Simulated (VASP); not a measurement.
NdAl under changes of volume

One of the cells (26.467 Å³/atom); the others are scaled copies at fixed shape and fractional positions:

```
Nd Al
1.0
     3.75470    0.00000    0.00000
     0.00000    3.75470    0.00000
     0.00000    0.00000    3.75470
Nd Al
1 1
Cartesian
  1.8774 1.8774 1.8774
  0.0000 0.0000 0.0000
```

| Quantity | Value |
| --- | --- |
| Program | VASP 6.6.1 |
| Functional | PBE |
| Potentials or basis | VASP PAW PBE potentials, release 64 (Nd, Al) |
| Cutoff | 520 eV |
| k mesh | 7 × 7 × 7 |
| Occupations | fermi-dirac, width 0.05 eV |
| Spin | collinear spin, ferromagnetic start |
| Starting moments | [3.0, 0.0] μB |

| volume (Å³/atom) | energy over the lowest point (meV/atom) | pressure (GPa) | moment (μB per cell) |
| --- | --- | --- | --- |
| 24.391 | ? | ? | ? |
| 24.910 | 4.81 | 1.7 | 3.76 |
| 25.429 | 0.45 | 0.8 | 3.79 |
| 26.467 | 0.00 | -0.8 | 3.84 |
| 26.985 | 3.54 | -1.5 | 3.86 |
| 27.504 | 9.39 | -2.3 | 3.88 |

**Question.** What does the run at 24.391 Å³/atom give?

**Answer.** Energy over the lowest point 12.13 meV/atom; pressure 2.7 GPa; moment 3.73 μB per cell.

Worked out: A Birch-Murnaghan fit of order 3 (a polynomial in V^(-2/3)) to the other rows has its minimum at 25.99 Å³/atom with B0 = V·E''(V) = 40 GPa (rough, since the energies scatter). It gives 12.18 meV/atom at 24.391 Å³/atom, against the run's 12.13, and -dE/dV = 2.8 GPa, against 2.7. A straight line through the other rows of the moment, of slope 0.0462 μB per Å³/atom, extrapolates to 3.74 μB, against the run's 3.73.

Energies are extrapolated to zero smearing.

Caveats: the magnetic or orbital state may not be the lowest; without U or exact exchange the f levels are misplaced, which can shift volumes.

Run times: 6 timed runs behind this (PBE equation of state; inputs of 2 atoms) took 51 to 80 s of wall time each (median 68 s), on one MPI rank of Intel Xeon Platinum 8488C (Sapphire Rapids). Launch command: `mpirun -np 1 vasp_std > vasp.out`. The hosts were shared with other jobs.
